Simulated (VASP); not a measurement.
## PdPt: single point with PBE+U

PdPt, a slab with vacuum:

```
Pt Pd
1.0
     2.76680    0.00000    0.00000
    -1.38340    2.39612    0.00000
     0.00000    0.00000   26.40092
Pt Pd
3 3
Direct
  0.33333 0.66667 0.28408
  0.00000 0.00000 0.45682
  0.66667 0.33333 0.62955
  0.66667 0.33333 0.37045
  0.33333 0.66667 0.54318
  0.00000 0.00000 0.71592
```

- Program: VASP 6.6.1
- Task: single point
- Functional: PBE
- Potentials or basis: VASP PAW PBE potentials, release 64 (Pt, Pd)
- Cutoff: 520 eV
- k mesh: 8 × 8 × 1
- Occupations: fermi-dirac, width 0.05 eV
- Spin: no spin polarisation
- Hubbard terms: Pd d U = 3 eV, Pt d U = 3 eV

- Largest force: 0.205 eV/Å
- Band gap on the k mesh: none (metal or under the smearing width)

Forces in eV/Å, atoms in the order of the input:
```
Pt   0.000  0.000 -0.023
Pt   0.000  0.000 -0.011
Pt   0.000  0.000 -0.187
Pd   0.000  0.000  0.205
Pd   0.000  0.000  0.001
Pd   0.000  0.000  0.015
```

Levels at points of the mesh, in eV from the Fermi level:
```
           k point  band 28  band 29  band 30  band 31  band 32  band 33
(0.00, 0.00, 0.00)    -1.27    -0.84    -0.84    -0.83    -0.41    -0.41
(0.50, 0.00, 0.00)     0.37     0.44     0.70     1.67     2.61     3.28
```

Eigenvalues of the final occupation matrices:
```tsv
site	spin	trace	eigenvalues
site 1 d	1	4.16	0.76 0.76 0.85 0.90 0.90
site 1 d	2	4.16	0.76 0.76 0.85 0.90 0.90
site 2 d	1	4.15	0.79 0.80 0.80 0.89 0.89
site 2 d	2	4.15	0.79 0.80 0.80 0.89 0.89
site 3 d	1	4.15	0.77 0.80 0.80 0.89 0.89
site 3 d	2	4.15	0.77 0.80 0.80 0.89 0.89
site 4 d	1	4.42	0.84 0.87 0.87 0.92 0.92
site 4 d	2	4.42	0.84 0.87 0.87 0.92 0.92
site 5 d	1	4.42	0.85 0.85 0.88 0.92 0.92
site 5 d	2	4.42	0.85 0.85 0.88 0.92 0.92
site 6 d	1	4.44	0.85 0.85 0.90 0.92 0.92
site 6 d	2	4.44	0.85 0.85 0.90 0.92 0.92
```

It took 2.2 min on 1 thread of Intel(R) Xeon(R) Platinum 8488C (Sapphire Rapids), with other jobs on the host, peak memory 0.34 GiB.

Caveat: U without spin polarisation on a metal has little footing; the U is typed as a test and isn't derived for this compound. Spin-orbit coupling is left out, which matters for the levels of Pt.
